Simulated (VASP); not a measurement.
## RbCdF3: time-dependent DFT spectra

Aim: the absorption of RbCdF3 from time-dependent DFT with and without exact exchange. The cell has space group Pm-3m, a computed entry that need not be the common form of this compound. The start is a computed cell from the Materials Project.

Main program and level: VASP 6.6.1; LDA; plane waves and PAW (Cd, Rb_sv, F), in the first sound run; inputs show where later runs differ.

Report form: the programs' logs are mostly left out.

### Step 1. Starting point

The structure is cubic, space group Pm-3m (No. 221). Conventional cell: a = 4.425 Å, b = 4.425 Å, c = 4.425 Å, α = 90.00°, β = 90.00°, γ = 90.00°. Nearest to Cd lie 6 F at 2.21 Å. Nearest to Rb lie 12 F at 3.13 Å. Nearest to F lie 2 Cd at 2.21 Å and 4 Rb at 3.13 Å. Farther neighbours and most contacts between anions are not listed.

Coordinates:

```xyz
5
Lattice="4.4250 0.0000 0.0000 0.0000 4.4250 0.0000 0.0000 0.0000 4.4250" Properties=species:S:1:pos:R:3 pbc="T T T"
Cd    2.2125    2.2125    2.2125
Rb    0.0000    0.0000    0.0000
F     0.0000    2.2125    2.2125
F     2.2125    0.0000    2.2125
F     2.2125    2.2125    0.0000
```

### Step 2. Relaxation

The atoms are relaxed first inside the given cell, which is kept (ISIF = 2), since band edges depend on the positions.

File INCAR:

```
SYSTEM = RbCdF3
PREC = Accurate
ENCUT = 520
EDIFF = 1E-06
NELM = 100
ISMEAR = 0
SIGMA = 0.05
LREAL = .FALSE.
ALGO = Normal
GGA = CA
NBANDS = 27
LWAVE = .FALSE.
LCHARG = .FALSE.
KPAR = 4
IBRION = 2
NSW = 60
ISIF = 2
EDIFFG = -0.01
```

File POSCAR:

```
RbCdF3
1.0
    4.4249807300      0.0000000000      0.0000000000
    0.0000000000      4.4249807300      0.0000000000
    0.0000000000      0.0000000000      4.4249807300
Cd Rb F
1 1 3
Direct
    0.5000000000      0.5000000000      0.5000000000
    0.0000000000      0.0000000000      0.0000000000
    0.0000000000      0.5000000000      0.5000000000
    0.5000000000      0.0000000000      0.5000000000
    0.5000000000      0.5000000000      0.0000000000
```

File KPOINTS:

```
Automatic mesh
0
Gamma
5 5 5
0 0 0
```

PAW data sets: Cd, Rb_sv and F (PBE family, release 64).

On the command line:

```console
> mpirun -np 4 vasp_std
```

The job ended after 17 s (4 MPI ranks of AMD EPYC 7R43, shared host; peak memory 0.6 GiB; 63 s of CPU time).

The PAW data sets were made with PBE, though LDA sets exist; this is a small mismatch. The run keeps the 48 symmetry operations of its start, so it cannot find a distortion of lower symmetry.

The forces vanish from the start, and no atom moves.

Numbers from this step:

* free energy (TOTEN): -21.89 eV
* Fermi energy: -1.842 eV
* pressure: -3.673 GPa

The forces stay under 1e-4 eV/Å.

### Step 3. Ground state at LDA

The orbitals come from a self-consistent LDA run. EDIFF is tight for accurate orbitals, and a narrow smearing avoids fractional occupations.

File INCAR:

```
SYSTEM = RbCdF3
PREC = Accurate
ENCUT = 420
EDIFF = 1E-08
NELM = 100
ISMEAR = 0
SIGMA = 0.01
LREAL = .FALSE.
ALGO = Normal
GGA = CA
NBANDS = 27
LORBIT = 11
LWAVE = .TRUE.
LCHARG = .FALSE.
KPAR = 4
```

POSCAR is that of step 2.

File KPOINTS:

```
Automatic mesh
0
Gamma
4 4 4
0 0 0
```

On the command line:

```console
> mpirun -np 4 vasp_std
```

Run time: 8.6 s. Hardware: 4 MPI ranks; peak memory 0.51 GiB; 32 s of CPU time.

The gap is read on the k-mesh alone, so it is an upper bound where the band edges lie off the mesh.

A gap read on the k-mesh alone can miss the band edges.

Numbers from this step:

- free energy (TOTEN): -21.88 eV
- Fermi energy: -1.777 eV
- pressure: -8.065 GPa
- gap on the k-mesh: 2.895 eV
- least direct gap on the k-mesh: 4.455 eV

### Step 4. Empty bands, functional LDA

ALGO = Exact diagonalises the converged Hamiltonian in one step, and LOPTICS writes the k-derivatives of the orbitals (WAVEDER), which give the transition dipoles.

File INCAR:

```
SYSTEM = RbCdF3
PREC = Accurate
ENCUT = 420
ISMEAR = 0
SIGMA = 0.01
LREAL = .FALSE.
GGA = CA
NBANDS = 40
ALGO = Exact
NELM = 1
LWAVE = .TRUE.
LCHARG = .FALSE.
LOPTICS = .TRUE.
NEDOS = 1000
CSHIFT = 0.1
```

POSCAR is that of step 3.

KPOINTS is that of step 3.

On the command line:

```console
> mpirun -np 4 vasp_std
```

Wall time 51 s (4 MPI ranks); peak memory 1.1 GiB.

This step gave:

```yaml
least_direct_gap_on_the_k_mesh: 4.454 eV
```

WAVECAR now holds 40 bands for 42 electrons. Its independent-particle dielectric tensor has xx, yy, zz = 2.4, 2.4, 2.4 on this mesh, which isn't tested for convergence in mesh or bands and lacks local fields.

### Step 5. Casida equation on LDA

This step: time-dependent LDA, Casida form; plane waves and PAW (Cd, Rb_sv, F) (VASP 6.6.1).

The Casida equation, in the Tamm-Dancoff approximation (ANTIRES = 0), couples the pairs by a local exchange-correlation kernel; a semilocal kernel is short-ranged.

File INCAR:

```
SYSTEM = RbCdF3
PREC = Accurate
ENCUT = 420
ISMEAR = 0
SIGMA = 0.01
LREAL = .FALSE.
GGA = CA
NBANDS = 40
ALGO = TDHF
NBANDSO = 6
NBANDSV = 4
OMEGAMAX = 25
NEDOS = 1000
CSHIFT = 0.1
PRECFOCK = Fast
LWAVE = .FALSE.
LCHARG = .FALSE.
ANTIRES = 0
LFXC = .TRUE.
LADDER = .FALSE.
```

POSCAR is that of step 4.

KPOINTS is that of step 4.

On the command line:

```console
> mpirun -np 4 vasp_std
```

The job ended after 12 s (4 MPI ranks; peak memory 0.69 GiB).

Numbers from this step:

```yaml
lowest_excitation: 4.457 eV
```

The imaginary dielectric function has structure finer than the step of the table below, so its rows give means over 1 eV, whole bins alone (the curve runs from 0 to 25 eV). Peaks (eV: height): xx 4.4: 0.593, 5.7: 2.80, 6.3: 2.84, 7.4: 1.78, 8.0: 1.13, 9.2: 1.14, 10.2: 1.32; zz 4.4: 0.593, 5.7: 2.80, 6.3: 2.84, 7.4: 1.78, 8.0: 1.13, 9.2: 1.14, 10.2: 1.32.

From 6 filled and 4 empty bands alone, without any pair above OMEGAMAX = 25 eV, so strength is missing wherever others contribute; lines are broadened by CSHIFT, which also makes the tail under the first line. Table of imaginary dielectric function by photon energy; means over each step:

```tsv
photon energy (eV)	xx	zz
1	0.00257	0.00257
2	0.00621	0.00620
3	0.0140	0.0139
4	0.135	0.135
5	0.355	0.355
6	1.60	1.60
7	0.937	0.937
8	0.890	0.890
9	0.853	0.853
10	0.963	0.959
11	0.511	0.478
12	0.0522	0.0510
13	0.0130	0.0127
14	0.00717	0.00704
15	0.00467	0.00457
16	0.00329	0.00325
17	0.00246	0.00243
18	0.00189	0.00187
19	0.00151	0.00149
20	0.00122	0.00121
21	0.00101	1.0e-3
22	8.4e-4	8.4e-4
23	7.2e-4	7.1e-4
24	6.1e-4	6.0e-4
```

The lowest excitation lies at 4.457 eV, +3 meV against the direct gap of these orbitals. No second mesh in this session tests these energies, peaks and heights.

### Step 6. Random-phase approximation on LDA

This step: RPA spectrum on LDA; plane waves and PAW (Cd, Rb_sv, F) (VASP 6.6.1).

With the exchange-correlation kernel off, only the local fields remain: the random-phase approximation.

INCAR: that of step 5 with these lines changed.

```diff
@@ -18,3 +18,3 @@
 ANTIRES = 0
-LFXC = .TRUE.
+LFXC = .FALSE.
 LADDER = .FALSE.
```

POSCAR is that of step 5.

KPOINTS is that of step 5.

On the command line:

```console
> mpirun -np 4 vasp_std
```

It took 13 s on 4 MPI ranks; peak memory 0.67 GiB; 49 s of CPU time.

Numbers from this step:

* lowest excitation: 4.459 eV

The imaginary dielectric function has structure finer than the step of the table below, so its rows give means over 0.5 eV, whole bins alone (the curve runs from 0 to 25 eV). Peaks (eV: height): xx 5.68: 2.65, 6.31: 2.82, 7.38: 1.74, 8.01: 1.14, 9.26: 1.11, 10.21: 1.31, 10.96: 0.990; zz 4.43: 0.561, 5.68: 2.65, 6.31: 2.82, 7.38: 1.74, 8.01: 1.15, 9.26: 1.11, 10.21: 1.31.

From 6 filled and 4 empty bands alone, without any pair above OMEGAMAX = 25 eV, so strength is missing wherever others contribute; lines are broadened by CSHIFT, which also makes the tail under the first line. The imaginary dielectric function by photon energy; means over each step:

```tsv
photon energy (eV)	xx	zz
0.5	0.00119	0.00119
1.0	0.00248	0.00248
1.5	0.00399	0.00399
2.0	0.00593	0.00593
2.5	0.00862	0.00862
3.0	0.0129	0.0129
3.5	0.0216	0.0216
4.0	0.0595	0.0595
4.5	0.310	0.310
5.0	0.158	0.158
5.5	1.33	1.33
6.0	1.15	1.15
6.5	1.58	1.58
7.0	0.600	0.600
7.5	1.08	1.08
8.0	0.948	0.948
8.5	0.707	0.708
9.0	0.911	0.912
9.5	0.869	0.870
10.0	1.02	1.02
10.5	0.919	0.896
11.0	0.719	0.669
11.5	0.189	0.184
12.0	0.0450	0.0439
12.5	0.0207	0.0202
13.0	0.0135	0.0132
13.5	0.00974	0.00953
14.0	0.00743	0.00731
14.5	0.00590	0.00583
15.0	0.00482	0.00474
15.5	0.00400	0.00396
16.0	0.00340	0.00334
16.5	0.00290	0.00287
17.0	0.00252	0.00248
17.5	0.00219	0.00217
18.0	0.00194	0.00192
18.5	0.00173	0.00170
19.0	0.00154	0.00152
19.5	0.00138	0.00136
20.0	0.00125	0.00124
20.5	0.00113	0.00111
21.0	0.00103	0.00101
21.5	9.3e-4	9.3e-4
22.0	8.6e-4	8.5e-4
22.5	8.0e-4	8.0e-4
23.0	7.1e-4	7.0e-4
23.5	6.9e-4	6.8e-4
24.0	6.0e-4	6.0e-4
24.5	6.0e-4	6.0e-4
```

The lowest excitation lies at 4.459 eV, +4 meV against the direct gap of these orbitals. No second mesh in this session tests these energies, peaks and heights.

### Step 7. Orbitals for ground state at PBE0

This step: LDA; plane waves and PAW (Cd, Rb_sv, F) (VASP 6.6.1).

A hybrid converges faster from good orbitals, so a cheap LDA run writes WAVECAR first.

File INCAR:

```
SYSTEM = RbCdF3
PREC = Accurate
ENCUT = 420
EDIFF = 1E-05
NELM = 100
ISMEAR = 0
SIGMA = 0.01
LREAL = .FALSE.
ALGO = Normal
GGA = CA
NBANDS = 27
LORBIT = 11
LWAVE = .TRUE.
LCHARG = .FALSE.
KPAR = 4
```

POSCAR is that of step 6.

KPOINTS is that of step 6.

On the command line:

```console
> mpirun -np 4 vasp_std
```

Wall time 9 s (4 MPI ranks); peak memory 0.51 GiB.

This step gave:

```yaml
pressure: -8.047 GPa
gap_on_the_k_mesh: 2.896 eV
least_direct_gap_on_the_k_mesh: 4.455 eV
```

The run ends at a pressure of -8.05 GPa.

### Step 8. Ground state at PBE0

This step: PBE0; plane waves and PAW (Cd, Rb_sv, F) (VASP 6.6.1).

Many-body steps start from the orbitals of a self-consistent run, here PBE0. A small SIGMA keeps every occupation at zero or full.

File INCAR:

```
SYSTEM = RbCdF3
PREC = Accurate
ENCUT = 420
EDIFF = 1E-08
NELM = 100
ISMEAR = 0
SIGMA = 0.01
LREAL = .FALSE.
ALGO = Normal
LHFCALC = .TRUE.
AEXX = 0.25
GGA = PE
LASPH = .TRUE.
NBANDS = 27
PRECFOCK = Fast
LORBIT = 11
LWAVE = .TRUE.
LCHARG = .FALSE.
KPAR = 4
```

POSCAR is that of step 7.

KPOINTS is that of step 7.

The run starts from files that an earlier step left in the folder.

On the command line:

```console
> mpirun -np 4 vasp_std
```

Elapsed: 11 min, on 4 MPI ranks; peak memory 0.68 GiB.

This step gave:

```yaml
free_energy_toten: -25.76 eV
fermi_energy: -3.197 eV
gap_on_the_k_mesh: 5.951 eV
least_direct_gap_on_the_k_mesh: 7.686 eV
```

### Step 9. Empty bands, functional PBE0

File INCAR:

```
SYSTEM = RbCdF3
PREC = Accurate
ENCUT = 420
ISMEAR = 0
SIGMA = 0.01
LREAL = .FALSE.
LHFCALC = .TRUE.
AEXX = 0.25
GGA = PE
LASPH = .TRUE.
NBANDS = 40
PRECFOCK = Fast
ALGO = Exact
NELM = 1
LWAVE = .TRUE.
LCHARG = .FALSE.
LOPTICS = .TRUE.
NEDOS = 1000
CSHIFT = 0.1
```

POSCAR is that of step 8.

KPOINTS is that of step 8.

The WAVECAR or CHGCAR of an earlier step is read.

On the command line:

```console
> mpirun -np 4 vasp_std
```

Wall time 41 min (4 MPI ranks); peak memory 1.6 GiB; 2.6 h of CPU time.

### Step 10. Casida equation on PBE0

This step: time-dependent PBE0, Casida form; plane waves and PAW (Cd, Rb_sv, F) (VASP 6.6.1).

The Casida equation, in the Tamm-Dancoff approximation (ANTIRES = 0), couples the pairs by a local exchange-correlation kernel and by exact exchange, which attracts electron and hole.

File INCAR:

```
SYSTEM = RbCdF3
PREC = Accurate
ENCUT = 420
ISMEAR = 0
SIGMA = 0.01
LREAL = .FALSE.
LHFCALC = .TRUE.
AEXX = 0.25
GGA = PE
LASPH = .TRUE.
NBANDS = 40
PRECFOCK = Fast
ALGO = TDHF
NBANDSO = 6
NBANDSV = 4
OMEGAMAX = 25
NEDOS = 1000
CSHIFT = 0.1
LWAVE = .FALSE.
LCHARG = .FALSE.
ANTIRES = 0
LFXC = .TRUE.
LADDER = .TRUE.
```

POSCAR is that of step 9.

KPOINTS is that of step 9.

The run starts from files that an earlier step left in the folder.

On the command line:

```console
> mpirun -np 4 vasp_std
```

Elapsed: 14 s, on 4 MPI ranks; peak memory 0.68 GiB; 52 s of CPU time.

Numbers from this step:

| Quantity | Value |
| --- | --- |
| lowest excitation | 7.073 eV |
| direct gap less the lowest excitation | 0.6130 eV |

The imaginary dielectric function has structure finer than the step of the table below, so its rows give means over 1 eV, whole bins alone (the curve runs from 0 to 25 eV). Peaks (eV: height): xx 7.1: 1.12, 7.9: 3.71, 8.8: 1.74, 9.8: 0.986, 11.5: 0.964; zz 7.1: 1.11, 7.9: 3.72, 8.8: 1.74, 9.8: 0.952, 11.5: 0.951.

From 6 filled and 4 empty bands alone, without any pair above OMEGAMAX = 25 eV, so strength is missing wherever others contribute; lines are broadened by CSHIFT, which also makes the tail under the first line. Table of imaginary dielectric function by photon energy; means over each step:

```tsv
photon energy (eV)	xx	zz
1	8.3e-4	8.2e-4
2	0.00183	0.00180
3	0.00322	0.00319
4	0.00555	0.00551
5	0.0106	0.0105
6	0.0292	0.0289
7	0.374	0.371
8	1.26	1.25
9	0.706	0.705
10	0.655	0.649
11	0.563	0.560
12	0.577	0.574
13	0.287	0.272
14	0.117	0.0862
15	0.0115	0.0104
16	0.00534	0.00505
17	0.00342	0.00325
18	0.00240	0.00231
19	0.00180	0.00173
20	0.00139	0.00135
21	0.00111	0.00108
22	9.1e-4	8.8e-4
23	7.5e-4	7.3e-4
24	6.3e-4	6.1e-4
```

Some of the lowest 40 states alone, with states under 2.5 meV apart joined, scaled to the strongest line shown. Exciton lines, with heights relative to the strongest:

```tsv
position (eV)	lines merged	oscillator strength
7.073	3	29
7.278	3	0.0
7.912	3	100
8.068	3	0.0
8.077	3	0.0
8.086	3	0.0
8.132	2	0.0
8.165	3	5.8
8.168	3	0.0
8.216	1	0.0
8.257	3	0.0
```

The lowest excitation lies at 7.073 eV, -613 meV against the direct gap of these orbitals. No second mesh in this session tests these energies, peaks and heights, and most of the distance from the gap can be the mesh's own exchange term.

### Step 11. Random-phase approximation on PBE0

This step: RPA spectrum on PBE0; plane waves and PAW (Cd, Rb_sv, F) (VASP 6.6.1).

INCAR: that of step 10 with these lines changed.

```diff
@@ -21,3 +21,3 @@
 ANTIRES = 0
-LFXC = .TRUE.
-LADDER = .TRUE.
+LFXC = .FALSE.
+LADDER = .FALSE.
```

POSCAR is that of step 10.

KPOINTS is that of step 10.

On the command line:

```console
> mpirun -np 4 vasp_std
```

It took 10 s on 4 MPI ranks; peak memory 0.66 GiB; 37 s of CPU time.

Numbers from this step:

```
lowest excitation : 7.690 eV
```

The imaginary dielectric function has structure finer than the step of the table below, so its rows give means over 1 eV, whole bins alone (the curve runs from 0 to 25 eV). Peaks (eV: height): xx 7.7: 0.331, 8.8: 1.75, 9.5: 1.81, 10.6: 1.09, 11.0: 1.16, 12.8: 0.854, 13.6: 1.13; zz 7.7: 0.331, 8.8: 1.76, 9.5: 1.81, 10.6: 1.09, 11.0: 1.16, 12.8: 0.854, 13.6: 1.11.

From 6 filled and 4 empty bands alone, without any pair above OMEGAMAX = 25 eV, so strength is missing wherever others contribute; lines are broadened by CSHIFT, which also makes the tail under the first line. Table of imaginary dielectric function by photon energy; means over each step:

```tsv
photon energy (eV)	xx	zz
1	5.0e-4	5.0e-4
2	0.00107	0.00106
3	0.00178	0.00178
4	0.00282	0.00282
5	0.00456	0.00455
6	0.00822	0.00820
7	0.0272	0.0272
8	0.149	0.149
9	0.871	0.872
10	0.670	0.668
11	0.799	0.799
12	0.558	0.558
13	0.778	0.778
14	0.620	0.561
15	0.0952	0.0863
16	0.0129	0.0121
17	0.00654	0.00625
18	0.00410	0.00396
19	0.00286	0.00277
20	0.00211	0.00205
21	0.00162	0.00157
22	0.00129	0.00125
23	0.00104	0.00101
24	8.5e-4	8.4e-4
```

The lowest excitation lies at 7.690 eV, +4 meV against the direct gap of these orbitals. No second mesh in this session tests these energies, peaks and heights.

### Step 12. Dielectric constant

This step: LDA; plane waves and PAW (Cd, Rb_sv, F) (VASP 6.6.1).

Perturbation theory (LEPSILON) gives the dielectric tensor with local fields, and the Born charges. The dielectric constant will set the share of exact exchange; it needs a finer mesh and uses the standard data sets.

File INCAR:

```
SYSTEM = RbCdF3
PREC = Accurate
ENCUT = 520
EDIFF = 1E-08
NELM = 100
ISMEAR = 0
SIGMA = 0.01
LREAL = .FALSE.
ALGO = Normal
GGA = CA
NBANDS = 27
LWAVE = .FALSE.
LCHARG = .FALSE.
KPAR = 4
LEPSILON = .TRUE.
```

POSCAR is that of step 11.

File KPOINTS:

```
Automatic mesh
0
Gamma
7 7 7
0 0 0
```

On the command line:

```console
> mpirun -np 4 vasp_std
```

Run time: 5.8 min. Hardware: 4 MPI ranks; peak memory 1.5 GiB.

Energies printed during the response cycles are not total energies of the cell.

This step gave:

| Property | Result |
| --- | --- |
| Fermi energy | -1.905 eV |
| pressure | -3.684 GPa |
| gap on the k-mesh | 3.003 eV |
| least direct gap on the k-mesh | 4.440 eV |

Electronic dielectric tensor with local fields:

```
2.48 0.00 0.00
0.00 2.48 0.00
0.00 0.00 2.48
```

Born effective charge (e), principal values of the symmetric part by kind of site:

```tsv
atom	atoms with these values	low	middle	high	mean
Cd1	1	2.35	2.35	2.35	2.35
Rb2	1	1.23	1.23	1.23	1.23
F3	3	-1.74	-0.92	-0.92	-1.19
```

In full for F3:

```
-1.74  0.00  0.00
 0.00 -0.92  0.00
 0.00  0.00 -0.92
```

The mean electronic (clamped-ion) dielectric constant is 2.48.

### Step 13. Ground state at PBE-EpsX

This step: PBE-EpsX; plane waves and PAW (Cd, Rb_sv, F) (VASP 6.6.1).

Many-body steps start from the orbitals of a self-consistent run, here PBE-EpsX. A small SIGMA keeps every occupation at zero or full. PBE-EpsX is PBE with a share of exact exchange equal to one over the dielectric constant found above.

File INCAR:

```
SYSTEM = RbCdF3
PREC = Accurate
ENCUT = 420
EDIFF = 1E-08
NELM = 100
ISMEAR = 0
SIGMA = 0.01
LREAL = .FALSE.
ALGO = Normal
LHFCALC = .TRUE.
AEXX = 0.403
GGA = PE
LASPH = .TRUE.
NBANDS = 27
PRECFOCK = Fast
LORBIT = 11
LWAVE = .TRUE.
LCHARG = .FALSE.
KPAR = 4
```

POSCAR is that of step 12.

File KPOINTS:

```
Automatic mesh
0
Gamma
4 4 4
0 0 0
```

On the command line:

```console
> mpirun -np 4 vasp_std
```

The job ended after 8.8 min (4 MPI ranks; peak memory 0.67 GiB; 33 min of CPU time).

This step gave:

```yaml
free_energy_toten: -29.86 eV
fermi_energy: -4.319 eV
gap_on_the_k_mesh: 7.712 eV
least_direct_gap_on_the_k_mesh: 9.556 eV
```

### Step 14. Empty bands, functional PBE-EpsX, ε 2.47915

File INCAR:

```
SYSTEM = RbCdF3
PREC = Accurate
ENCUT = 420
ISMEAR = 0
SIGMA = 0.01
LREAL = .FALSE.
LHFCALC = .TRUE.
AEXX = 0.403
GGA = PE
LASPH = .TRUE.
NBANDS = 40
PRECFOCK = Fast
ALGO = Exact
NELM = 1
LWAVE = .TRUE.
LCHARG = .FALSE.
LOPTICS = .TRUE.
NEDOS = 1000
CSHIFT = 0.1
```

POSCAR is that of step 13.

KPOINTS is that of step 13.

The run starts from files that an earlier step left in the folder.

On the command line:

```console
> mpirun -np 4 vasp_std
```

Run time: 30 min. Hardware: 4 MPI ranks; peak memory 1.6 GiB.

### Step 15. Casida equation on PBE-EpsX

This step: time-dependent PBE-EpsX, Casida form; plane waves and PAW (Cd, Rb_sv, F) (VASP 6.6.1).

File INCAR:

```
SYSTEM = RbCdF3
PREC = Accurate
ENCUT = 420
ISMEAR = 0
SIGMA = 0.01
LREAL = .FALSE.
LHFCALC = .TRUE.
AEXX = 0.403
GGA = PE
LASPH = .TRUE.
NBANDS = 40
PRECFOCK = Fast
ALGO = TDHF
NBANDSO = 6
NBANDSV = 4
OMEGAMAX = 25
NEDOS = 1000
CSHIFT = 0.1
LWAVE = .FALSE.
LCHARG = .FALSE.
ANTIRES = 0
LFXC = .TRUE.
LADDER = .TRUE.
```

POSCAR is that of step 14.

KPOINTS is that of step 14.

The run starts from files that an earlier step left in the folder.

On the command line:

```console
> mpirun -np 4 vasp_std
```

Elapsed: 12 s, on 4 MPI ranks; peak memory 0.67 GiB; 44 s of CPU time.

Numbers from this step:

- lowest excitation: 8.483 eV
- direct gap less the lowest excitation: 1.074 eV

(Continued in part 2 of 2.)

[Lines on the potential files, build, host, timing and source positions are cut from VASP's logs without a mark.]

[Logs are printed without paths, hosts, clocks, repeated set-up lines and the standing remarks that a program may print on its own settings, such as how far it seeks lower states.]

[Hosts, paths, dates, database ids (printed as entryN), source tags and the programs' standing remarks are cut or masked in the printed files.]

[Pressures printed for these runs are not shown converged in the cutoff: they can be off by several GPa and have the wrong sign.]

[In band tables of VASP the shares of atoms and orbitals are scaled to a sum of 1 inside the atoms' spheres.]
